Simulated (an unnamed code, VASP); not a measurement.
## GaAs: VASP beside the unnamed code

Wanted: the spread between two codes on one cell, functional and k mesh. The structure shown is the end of the unnamed-code relaxation below.

Main program and level: unnamed code; plane waves, with VASP 6.6.1 beside it; PBE.

## Step 1: The structure

Symmetry: Imm2, No. 44, orthorhombic system. Conventional cell: a = 3.900 Å, b = 4.067 Å, c = 5.839 Å, α = 90.00°, β = 90.00°, γ = 90.00°. Nearest to Ga lie 4 As at 2.46 to 2.48 Å. As has 4 Ga at 2.46 to 2.48 Å nearest. Farther neighbours are not listed.

## Step 2: unnamed code: relaxation, PBE

The unnamed code runs on its PAW soft_1 files.

This run makes the geometry at which the two programs are then compared.

input.yaml

```yaml
crystal:
  lattice:
    - [-0.0583824464, 2.8164117396, 2.9080842109]
    - [2.8164117396, -0.0583824464, 2.9080842109]
    - [2.7580292932, 2.7580292932, 0.0]
  atoms:
    - { symbol: Ga, position: [0.0020232359, 0.0020232359, -0.0020232359] }
    - { symbol: As, position: [0.7479767641, 0.7479767641, 0.7520232359] }
  conventional_axes: [[0, 0, 1], [1, -1, 0], [1, 1, -1]]
kpoints:
  mp_grid: { grid: [12, 12, 12] }
hamiltonian:
  xc: pbe
  pseudopotentials: { kind: paw, paw: { folder: soft_1 } }
scf:
  occupations: { method: gaussian, width: 0.02 }
output:
  forces: true
  stress: true
  eigenvalues: true
relax:
  adjacent_minimum: "off"
  f_tol: 0.001
  max_steps: 60
  cell: { stress_tol: 0.01, fix: [a, angles] }
```

Run with:

```sh
> dft run input.yaml --threads 4 --pin off --max-ram 10240MiB --backend cpu --events-out ev --progress --plain --runs-dir out
```

Numbers of over 12 decimals in the logs are rounded to 6 here.

What it wrote:

```text
Engine: dft, aarch64-unknown-linux-gnu
Pseudopotentials: kind: paw
Pseudopotential: Ga, paw, valence charge 13, recommended cutoff 420 eV (normal), soft_1/Ga.paw
Pseudopotential: As, paw, valence charge 15, recommended cutoff 420 eV (normal), soft_1/As.paw
Functional definition: PBE
  parameter kappa = 0.804
  parameter beta = 0.066725
  exchange = pbe_x(kappa = kappa, mu = beta*pi^2/3)
  correlation = pbe_c(beta = beta)
Crystal: 2 atoms, lattice volume = 46.115 Å³
Basis set: ecut = 420 eV, 905 PW (Γ), exchange–correlation on 60×60×54 points (8 copies of the dense FFT grid, shifted against one another)
Bands: 18, of which v1, the nominal top of the filled ones, is band 14 counted from 1 (13 counted from 0)
Symmetry: 4 space group operations
Space group: Imm2 (ITA 44), of the structure as read, at distance tolerance 3.6e-5 Å
k-points: 280 of 1728 (time reversal used)
Non-local potential: Ga, projectors of the file, l = 0: 2, l = 1: 2, l = 2: 3, l = 3: 1
Non-local potential: As, projectors of the file, l = 0: 2, l = 1: 2, l = 2: 3, l = 3: 1
PAW form: soft (Blöchl's): semilocal exchange-correlation on the pseudo side does not see the compensation charge
PAW one-centre angular grid: Ga, 590 points (default); XC on 64 Gauss nodes
PAW one-centre angular grid: As, 590 points (default); XC on 64 Gauss nodes
Initial density: superposition of atomic densities (chi_scale 0.1, normalization cell, long waves kept (reshape's long-wave potential 0.00 eV rms))
Initial wavefunctions: pseudopotential atomic-orbital guess
Functional: x = pbe(κ = 0.804, μ = 0.219515), c = pbe(β = 0.066725)
SCF iter   1: F=—  HF=-8639.930869 eV  |F-HF|=—  |Δ(HF+E_count)|=         —  Δρ=4.30e-2  dr2=4.74e-1  ethr=3.10e-3  ⟨swp⟩=6.0  Hψ=24070  notcnv=0
preconditioner: auto → none  [insulator: Δε(μ)=0.149 eV  Ē_g=15.628 eV  σ=0.020 eV  W_gap=1.00  n_scr=14 (ndim 8)  ℏωp=23.2 eV  f_vac=0.002  D(μ)=0.00/eV (n_scr^D=0)  ε∞_Penn≈3.2]
SCF iter   2: F=—  HF=-8639.859123 eV  |F-HF|=—  |Δ(HF+E_count)|=   7.17e-2  Δρ=1.84e-2  dr2=8.69e-2  ethr=1.69e-3  ⟨swp⟩=2.0  Hψ=8400  notcnv=0
SCF iter   3: F=—  HF=-8639.853598 eV  |F-HF|=—  |Δ(HF+E_count)|=   5.53e-3  Δρ=6.00e-3  dr2=9.91e-3  ethr=3.10e-4  ⟨swp⟩=2.0  Hψ=8689  notcnv=0
SCF iter   4: F=—  HF=-8639.845572 eV  |F-HF|=—  |Δ(HF+E_count)|=   8.03e-3  Δρ=8.75e-4  dr2=1.28e-4  ethr=3.54e-5  ⟨swp⟩=2.9  Hψ=9076  notcnv=0
SCF iter   5: F=—  HF=-8639.845657 eV  |F-HF|=—  |Δ(HF+E_count)|=   8.55e-5  Δρ=2.42e-4  dr2=1.74e-5  ethr=4.58e-7  ⟨swp⟩=2.0  Hψ=8960  notcnv=0
SCF iter   6: F=—  HF=-8639.845663 eV  |F-HF|=—  |Δ(HF+E_count)|=   5.80e-6  Δρ=6.41e-5  dr2=1.25e-6  ethr=6.20e-8  ⟨swp⟩=2.0  Hψ=8960  notcnv=0
SCF iter   7: F=-8639.845664 eV  HF=-8639.845664 eV  |F-HF|=4.57e-8  |Δ(HF+E_count)|=   6.02e-7  Δρ=1.13e-5  dr2=4.20e-8  ethr=3.57e-10  ⟨swp⟩=6.5  Hψ=26991  notcnv=0
SCF 1 converged in 7 iterations: F = -8639.845664 eV  dr2 = 4.20e-8
  greatest PAW one-centre occupation: 0.999 electrons in one spin orbital (limit 2), on the As atom at site 1 (counted from 0), in its partial waves of l = 2
relax step   1: F+E_penalty+E_count = -8639.84566394 eV  Δ(F+E_penalty+E_count) = +0.000e0 eV  max|allowed force component| = 7.932e-2 eV/Å  Δτ_max = 0.0000 Å  P = +1.863 GPa  Ω = 46.115 Å³  fix = [a, alpha, beta, gamma]  reactions: a +5.075 GPa  (7 SCF iters, dr2 threshold 1.00e-7 eV, accepted)
[...]
relax step   2: F+E_penalty+E_count = -8639.84621100 eV  Δ(F+E_penalty+E_count) = -5.471e-4 eV  max|allowed force component| = 1.607e-2 eV/Å  Δτ_max = 0.0035 Å  P = +1.580 GPa  Ω = 46.291 Å³  energy of the carried Pulay correction = -3.614e-5 eV  fix = [a, alpha, beta, gamma]  reactions: a +4.717 GPa  (4 SCF iters, dr2 threshold 2.00e-7 eV, accepted)
[...]
relax step   3: F+E_penalty+E_count = -8639.84623272 eV  Δ(F+E_penalty+E_count) = -2.172e-5 eV  max|allowed force component| = 8.037e-4 eV/Å  Δτ_max = 0.0006 Å  P = +1.546 GPa  Ω = 46.310 Å³  energy of the carried Pulay correction = -4.006e-5 eV  fix = [a, alpha, beta, gamma]  reactions: a +4.640 GPa  (4 SCF iters, dr2 threshold 1.70e-8 eV, accepted)
[...]
relax step   4: F+E_penalty+E_count = -8639.84627219 eV  Δ(F+E_penalty+E_count) = -3.946e-5 eV  max|allowed force component| = 8.293e-4 eV/Å  Δτ_max = 0.0000 Å  P = +1.546 GPa  Ω = 46.310 Å³  fix = [a, alpha, beta, gamma]  reactions: a +4.641 GPa  stress off target by 2.66e-3 GPa on what of the cell is left free  SCF on the basis re-selected at this cell (its energy is not comparable with the rows above)  (6 SCF iters)
basis re-selected at this cell: Δ(F+E_penalty+E_count) = -3.946e-5 eV, ΔP = +0.000 GPa vs the last step (what re-selecting the basis moved, of the pressure what is left beyond the Pulay correction that the steps carried, after the strain that the cell walked since its last selection, with what the two solves' SCF thresholds leave and, on support functions, any second-order correction that the steps lacked; it is no m [...]
SCF converged after 6 iterations
Free energy (F): -8639.846272 eV
Harris-Foulkes:  -8639.846272 eV  (|F-HF|=1.82e-12)
Internal energy: -8639.846270 eV  (E = F + TS)
E sigma→0 (E₀):  -8639.846271 eV
Entropy (-TS):   -0.000003 eV (-0.001 meV/atom)
Fermi energy:    7.873218 eV
--- Per-component energies (eV) ---
  E_band       = -327.012090
  E_kinetic    = 209.242527
  E_local      = -3692.786048  (includes V_loc(G=0)·N_el)
  E_nonlocal   = -486.395000
  E_hartree    = 2145.727992
  E_xc         = -133.660581
  E_vxc        = -129.629326  (∫ρ·V_xc dr)
  E_paw        = -4004.725072  (= ΣΔE_a)
  E_vpaw       = -518.900028  (= ΣTr[D̂ρ^β])
  E_aug_tail   = -0.000209  (compensation charges beyond the density's cutoff)
  E_ewald      = -2677.249879
  E_smearing   = -0.000003  (= −TS)
  E_closure    = -0.000000  (closes the sum)
  Σ components = -8639.846272   (vs F -8639.846272, Δ=0.00e0)
--- Forces (eV/Å), atoms counted from 1 ---
  atom   1  Ga     0.00000000    -0.00000000     0.00082929
  atom   2  As     0.00000000     0.00000000    -0.00082929
  max |Σ_I F_I| component: 8.97e-10 eV/Å
--- Stress (GPa, compression-positive) ---
        2.320056       2.320679      -0.000000
        2.320679       2.320056      -0.000000
       -0.000000      -0.000000      -0.002664
  P = ⅓ Tr σ = 1.5458 GPa (15.458 kbar)
--- Band table (eV; the first three rows and the last of 280) ---
  k-point 0: bands = [... 10 lower, -4.9491, 7.4290, 7.5069, 7.8480, 7.8985, 11.0894, 11.4525, 11.5460]
  k-point 1: bands = [... 10 lower, -4.8671, 6.4309, 7.4037, 7.4748, 8.7552, 11.2653, 11.5252, 11.7540]
  k-point 2: bands = [... 10 lower, -4.6280, 5.0049, 7.1624, 7.1681, 9.0051, 11.6761, 11.8068, 12.4756]
  k-point 279: bands = [... 10 lower, -2.6479, 0.7689, 4.9370, 5.4248, 9.0339, 9.7432, 17.4905, 17.6457]
--- Relaxed structure (3 steps of the walk, 3 accepted, 1 SCFs on fresh bases) ---
  F+E_penalty+E_count = -8639.84627219 eV   max|allowed force component| = 8.293e-4 eV/Å   (the final SCF, on the basis selected at the relaxed cell)
  cell:  # Å, volume = 46.3097 Å³
    - [-0.058773, 2.816802, 2.919565]
    - [2.816802, -0.058773, 2.919565]
    - [2.758029, 2.758029, 0.0]
  atoms:
    - { symbol: Ga, position: [0.0027415, 0.0027415, -0.0027415] }
    - { symbol: As, position: [0.747258, 0.747258, 0.752742] }
```

The job ended after 21 s (4 threads of Arm Neoverse V2, shared host; peak memory 0.58 GiB).

In the SCF lines HF is the Harris–Foulkes energy and dr2 the Hartree energy of the density residual, in eV; the loop may stop once dr2 is under the threshold and the program's other checks hold. Hψ counts applications of the Hamiltonian.

## Step 3: VASP: single point, PBE, pair 1

The same cell, functional, mesh and smearing now go to VASP, with its own data sets.

Lines of VASP's logs that name or quote its potential files are left out.

INCAR

```
SYSTEM = GaAs
PREC = Accurate
ENCUT = 500
EDIFF = 1E-06
NELM = 120
ISMEAR = 0
SIGMA = 0.02
LREAL = .FALSE.
ALGO = Normal
GGA = PE
NBANDS = 15
LORBIT = 11
LWAVE = .FALSE.
LCHARG = .FALSE.
ISIF = 2
LASPH = .TRUE.
GGA_COMPAT = .FALSE.
KPAR = 2
```

POSCAR

```
GaAs
1.0
   -0.0587726002      2.8168018934      2.9195651915
    2.8168018934     -0.0587726002      2.9195651915
    2.7580292932      2.7580292932      0.0000000000
Ga As
1 1
Direct
    0.0027415011      0.0027415011      0.9972584989
    0.7472584989      0.7472584989      0.7527415011
```

KPOINTS

```
Automatic mesh
0
Gamma
12 12 12
0 0 0
```

Potentials, in the order of the species: Ga_d and As (PBE family, release 64).

Run with:

```sh
> mpirun -np 2 vasp_std
```

What it wrote:

```text
[banner, memory and clock lines left out]
running    2 mpi-ranks, on    1 nodes
 distrk:  each k-point on    1 cores,    2 groups
 distr:  one band on    1 cores,    1 groups

 POSCAR found type information on POSCAR GaAs
 POSCAR found :  2 types and       2 ions
 LDA part: xc-table for (Slater+PW92), standard interpolation
 POSCAR, INCAR and KPOINTS ok, starting setup
 FFT: planning ... GRIDC
 FFT: planning ... GRID_SOFT
 FFT: planning ... GRID
 WAVECAR not read
 entering main loop
       N       E                     dE             d eps       ncg     rms          rms(c)
DAV:   1     0.819285381575E+02    0.81929E+02   -0.88626E+03  8528   0.159E+03
DAV:   2    -0.189448776986E+01   -0.83823E+02   -0.80346E+02  9401   0.312E+02
DAV:   3    -0.830244712723E+01   -0.64080E+01   -0.63826E+01 10290   0.688E+01
DAV:   4    -0.840346105528E+01   -0.10101E+00   -0.10099E+00 10178   0.965E+00
DAV:   5    -0.840495629551E+01   -0.14952E-02   -0.14952E-02 10698   0.104E+00    0.283E+00
DAV:   6    -0.826551586996E+01    0.13944E+00   -0.22572E-01 12955   0.823E+00    0.170E+00
DAV:   7    -0.824694085870E+01    0.18575E-01   -0.63468E-02 10735   0.186E+00    0.558E-01
DAV:   8    -0.824775972600E+01   -0.81887E-03   -0.10223E-02 10458   0.119E+00    0.102E-01
DAV:   9    -0.824816073160E+01   -0.40101E-03   -0.97724E-04 10185   0.388E-01    0.527E-02
DAV:  10    -0.824822317585E+01   -0.62444E-04   -0.71506E-05 11172   0.858E-02    0.283E-02
DAV:  11    -0.824827409639E+01   -0.50921E-04   -0.72511E-05  9653   0.665E-02    0.310E-03
DAV:  12    -0.824827451870E+01   -0.42231E-06   -0.14005E-06  8740   0.174E-02
   1 F= -.82482745E+01 E0= -.82482732E+01  d E =-.269593E-05
```

OUTCAR, selected parts (step 3):

```text
ion  position               nearest neighbor table
   1  0.003  0.003  0.997-   2 2.46   2 2.46   2 2.48   2 2.48
   2  0.747  0.747  0.753-   1 2.46   1 2.46   1 2.48   1 2.48

  LATTYP: Found a body centered orthorhombic cell.
 ALAT       =     3.9004424319
 B/A-ratio  =     1.0426192719
 C/A-ratio  =     1.4970430881

 Subroutine GETGRP returns: Found  4 space group operations
 (whereof  4 operations were pure point group operations)

The static configuration has the point symmetry C_2v.

 Found    280 irreducible k-points:

   k-points           NKPTS =    280   k-points in BZ     NKDIM =    280   number of bands    NBANDS=     15

   dimension x,y,z NGX =    30 NGY =   30 NGZ =   28
   dimension x,y,z NGXF=    60 NGYF=   60 NGZF=   56

   ENCUT  =  500.0 eV  36.75 Ry    6.06 a.u.   7.40  7.40  7.11*2*pi/ulx,y,z

   NELECT =      18.0000    total number of electrons

 k-points in reciprocal lattice and weights: Automatic mesh
   0.00000000  0.00000000  0.00000000       0.001
   0.08333333  0.00000000  0.00000000       0.002
   0.16666667 -0.00000000  0.00000000       0.002
   0.25000000 -0.00000000  0.00000000       0.002
   0.33333333  0.00000000  0.00000000       0.002
   0.41666667 -0.00000000  0.00000000       0.002
   0.50000000 -0.00000000  0.00000000       0.001
   0.08333333  0.08333333  0.00000000       0.001
   0.16666667  0.08333333  0.00000000       0.002
[...]
0.25000000  0.25000000  0.50000000       0.001
  -0.25000000  0.25000000  0.50000000       0.001

 average (electrostatic) potential at core
       1 -66.5903       2 -50.5348

 E-fermi :   3.9767

 k-point     1 :       0.0000    0.0000    0.0000
  band No.  band energies     occupation
    ...
      5     -10.9870      2.00000
      6      -8.8450      2.00000
      7       3.5323      2.00000
      8       3.6096      2.00000
      9       3.9516      1.92433
     10       4.0019      0.07567
     11       7.1819      0.00000
     12       7.5453      0.00000
     13       7.6372      0.00000
     14      11.2322      0.00000
    ...

 k-point     2 :       0.0833    0.0000    0.0000
  band No.  band energies     occupation
    ...
      5     -10.9871      2.00000
      6      -8.7691      2.00000
      7       2.3370      2.00000
      8       3.4586      2.00000
      9       3.8519      2.00000
     10       4.9337      0.00000
     11       7.3767      0.00000
     12       7.6516      0.00000
     13       7.7912      0.00000
     14      11.6475      0.00000
    ...

 k-point     3 :       0.1667   -0.0000    0.0000
  band No.  band energies     occupation
    ...
      5     -10.9870      2.00000
      6      -8.5482      2.00000
      7       0.8784      2.00000
      8       3.2061      2.00000
      9       3.6145      2.00000
     10       5.3146      0.00000
     11       7.9495      0.00000
     12       8.1465      0.00000
     13       8.1860      0.00000
     14      12.4237      0.00000
    ...

  Total        0.7143915      0.7143915      0.0443041      0.6700703      0.0000000      0.0000000
  in kB       24.7158295     24.7158295      1.5327907     23.1824459      0.0000000      0.0000000
  external PRESSURE =      16.9881499 kB  Pullay stress =       0.0000000 kB

  energy-cutoff  :      500.00
  volume of cell :       46.31
      direct lattice vectors                 reciprocal lattice vectors
    -0.058772600  2.816801893  2.919565191    -0.173878298  0.173878298  0.171258378
     2.816801893 -0.058772600  2.919565191     0.173878298 -0.173878298  0.171258378
     2.758029293  2.758029293  0.000000000     0.181288865  0.181288865 -0.171258378

 POSITION                                       TOTAL-FORCE (eV/Angst)
 -----------------------------------------------------------------------------------
      2.75803      2.75803      0.01601         0.000000      0.000000      0.001892
      4.13704      4.13704      4.36334        -0.000000     -0.000000     -0.001892
 -----------------------------------------------------------------------------------
    total drift:                               -0.000031     -0.000031     -0.000051

  FREE ENERGIE OF THE ION-ELECTRON SYSTEM (eV)
  ---------------------------------------------------
  free  energy   TOTEN  =        -8.2482745187 eV

  energy  without entropy=       -8.2482718228  energy(sigma->0) =       -8.24827317

 total charge
# of ion       s       p       d       tot
------------------------------------------
    1        0.883   0.775   9.990  11.648
    2        1.213   1.579   0.030   2.821
--------------------------------------------------
tot          2.096   2.354  10.019  14.469

[... 3 further parts left out ...]
```

The run ends at a pressure of 1.70 GPa, with forces up to 0.0019 eV/Å.

## Step 4: Side by side

Known differences besides the potentials themselves: the data sets hold 28 valence electrons in the unnamed code (on its PAW soft_1 files) and 18 in VASP; the cutoff is 420 eV in the unnamed code and 500 eV in VASP; the unnamed code's pressure holds a Pulay correction, VASP's none. Total energies have different zeros and are not compared.

Compared:

```
              quantity  unnamed  VASP  difference
        pressure (GPa)    1.55   1.70       -0.15
gap on the k mesh (eV)   0.051  0.050       0.000
```

A gap on the mesh is an upper bound, since the band edges may lie between its points.

## Step 5: unnamed code: relaxation, PBE

This run makes the geometry at which the two programs are then compared. The cell compared in this pair holds 46.60 Å³, against 46.31 Å³ for the pair before.

The structure compared here is the end of the unnamed-code relaxation.

input.yaml, the sections that differ from step 2:

```yaml
crystal:
  lattice:
    - [-0.0436727453, 2.8304315103, 2.8965174062]
    - [2.8304315103, -0.0436727453, 2.8965174062]
    - [2.786758765, 2.786758765, 0.0]
  atoms:
    - { symbol: Ga, position: [0.0013259244, 0.0013259244, -0.0013259244] }
    - { symbol: As, position: [0.7486740756, 0.7486740756, 0.7513259244] }
  conventional_axes: [[0, 0, 1], [1, -1, 0], [1, 1, -1]]
# kpoints, hamiltonian, scf, output, relax: as in step 2
```

Run with:

```sh
> dft run input.yaml --threads 4 --pin off --max-ram 10240MiB --backend cpu --events-out ev --progress --plain --runs-dir out
```

What it wrote:

```text
[...]
Crystal: 2 atoms, lattice volume = 46.399 Å³
Basis set: ecut = 420 eV, 913 PW (Γ), exchange–correlation on 60×60×54 points (8 copies of the dense FFT grid, shifted against one another)
Bands: 18, of which v1, the nominal top of the filled ones, is band 14 counted from 1 (13 counted from 0)
Symmetry: 4 space group operations
[...]
k-points: 280 of 1728 (time reversal used)
[...]
k-point 279: bands = [... 10 lower, -2.6886, 0.7510, 4.8977, 5.2538, 8.9983, 9.5310, 17.3817, 17.5036]
--- Relaxed structure (3 steps of the walk, 3 accepted, 1 SCFs on fresh bases) ---
[...]
cell:  # Å, volume = 46.5954 Å³
    - [-0.044018, 2.830776, 2.908084]
    - [2.830776, -0.044018, 2.908084]
    - [2.786758765, 2.786758765, 0.0]
  atoms:
    - { symbol: Ga, position: [0.00202324, 0.00202324, -0.00202324] }
    - { symbol: As, position: [0.747977, 0.747977, 0.752023] }
[key lines of the parts left out:]
SCF converged after 6 iterations
Free energy (F): -8639.858325 eV
Fermi energy:    7.744682 eV
P = ⅓ Tr σ = 1.1290 GPa (11.290 kbar)
```

The job ended after 21 s (4 threads of Arm Neoverse V2, shared host; peak memory 0.6 GiB).

## Step 6: VASP: single point, PBE, pair 2

The same cell, functional, mesh and smearing now go to VASP, with its own data sets.

INCAR is that of step 3.

POSCAR

```
GaAs
1.0
   -0.0440177105      2.8307764755      2.9080842109
    2.8307764755     -0.0440177105      2.9080842109
    2.7867587650      2.7867587650      0.0000000000
Ga As
1 1
Direct
    0.0020232359      0.0020232359      0.9979767641
    0.7479767641      0.7479767641      0.7520232359
```

KPOINTS is that of step 3.

Run with:

```sh
> mpirun -np 2 vasp_std
```

What it wrote:

```text
[... set-up lines as in an earlier step ...]
 entering main loop
       N       E                     dE             d eps       ncg     rms          rms(c)
DAV:   1     0.818599603823E+02    0.81860E+02   -0.88437E+03  8583   0.160E+03
DAV:   2    -0.195642131680E+01   -0.83816E+02   -0.80259E+02  9548   0.312E+02
DAV:   3    -0.831440389576E+01   -0.63580E+01   -0.63301E+01 10269   0.685E+01
DAV:   4    -0.841348890642E+01   -0.99085E-01   -0.99062E-01 10215   0.960E+00
[...]
DAV:  10    -0.826053011605E+01   -0.63256E-04   -0.70439E-05 11258   0.841E-02    0.285E-02
DAV:  11    -0.826058187610E+01   -0.51760E-04   -0.74587E-05  9688   0.665E-02    0.330E-03
DAV:  12    -0.826058228135E+01   -0.40525E-06   -0.12839E-06  8683   0.165E-02
   1 F= -.82605823E+01 E0= -.82605823E+01  d E =-.483177E-07
```

Parts of OUTCAR (step 6):

```text
  Total        0.5348887      0.5348887      0.0418908      0.4927423      0.0000000      0.0000000
  in kB       18.3920835     18.3920835      1.4404106     16.9428847      0.0000000      0.0000000
  external PRESSURE =      12.7415259 kB  Pullay stress =       0.0000000 kB

 POSITION                                       TOTAL-FORCE (eV/Angst)
 -----------------------------------------------------------------------------------
      2.78676      2.78676      0.01177        -0.000000     -0.000000      0.001456
      4.18014      4.18014      4.35036         0.000000      0.000000     -0.001456
 -----------------------------------------------------------------------------------
    total drift:                               -0.000002     -0.000002     -0.000094

  FREE ENERGIE OF THE ION-ELECTRON SYSTEM (eV)
  ---------------------------------------------------
  free  energy   TOTEN  =        -8.2605822813 eV

  energy  without entropy=       -8.2605822330  energy(sigma->0) =       -8.26058226

[... 1 part as in an earlier step ...]

[... 2 further parts left out ...]
[key lines of the parts left out:]
E-fermi :   3.8717
```

The run ends at a pressure of 1.27 GPa, with forces up to 0.0015 eV/Å.

(Part 1 of 2 ends here.)

[Lines on the potential files, build, host, timing and source positions are cut from VASP's logs without a mark.]

[Logs are printed without paths, hosts, clocks, repeated set-up lines and the standing remarks that a program may print on its own settings, such as how far it seeks lower states.]

[Hosts, paths, dates, database ids (printed as entryN), source tags and the programs' standing remarks are cut or masked in the printed files.]

[VASP runs that did not converge can be left out without a line of their own.]
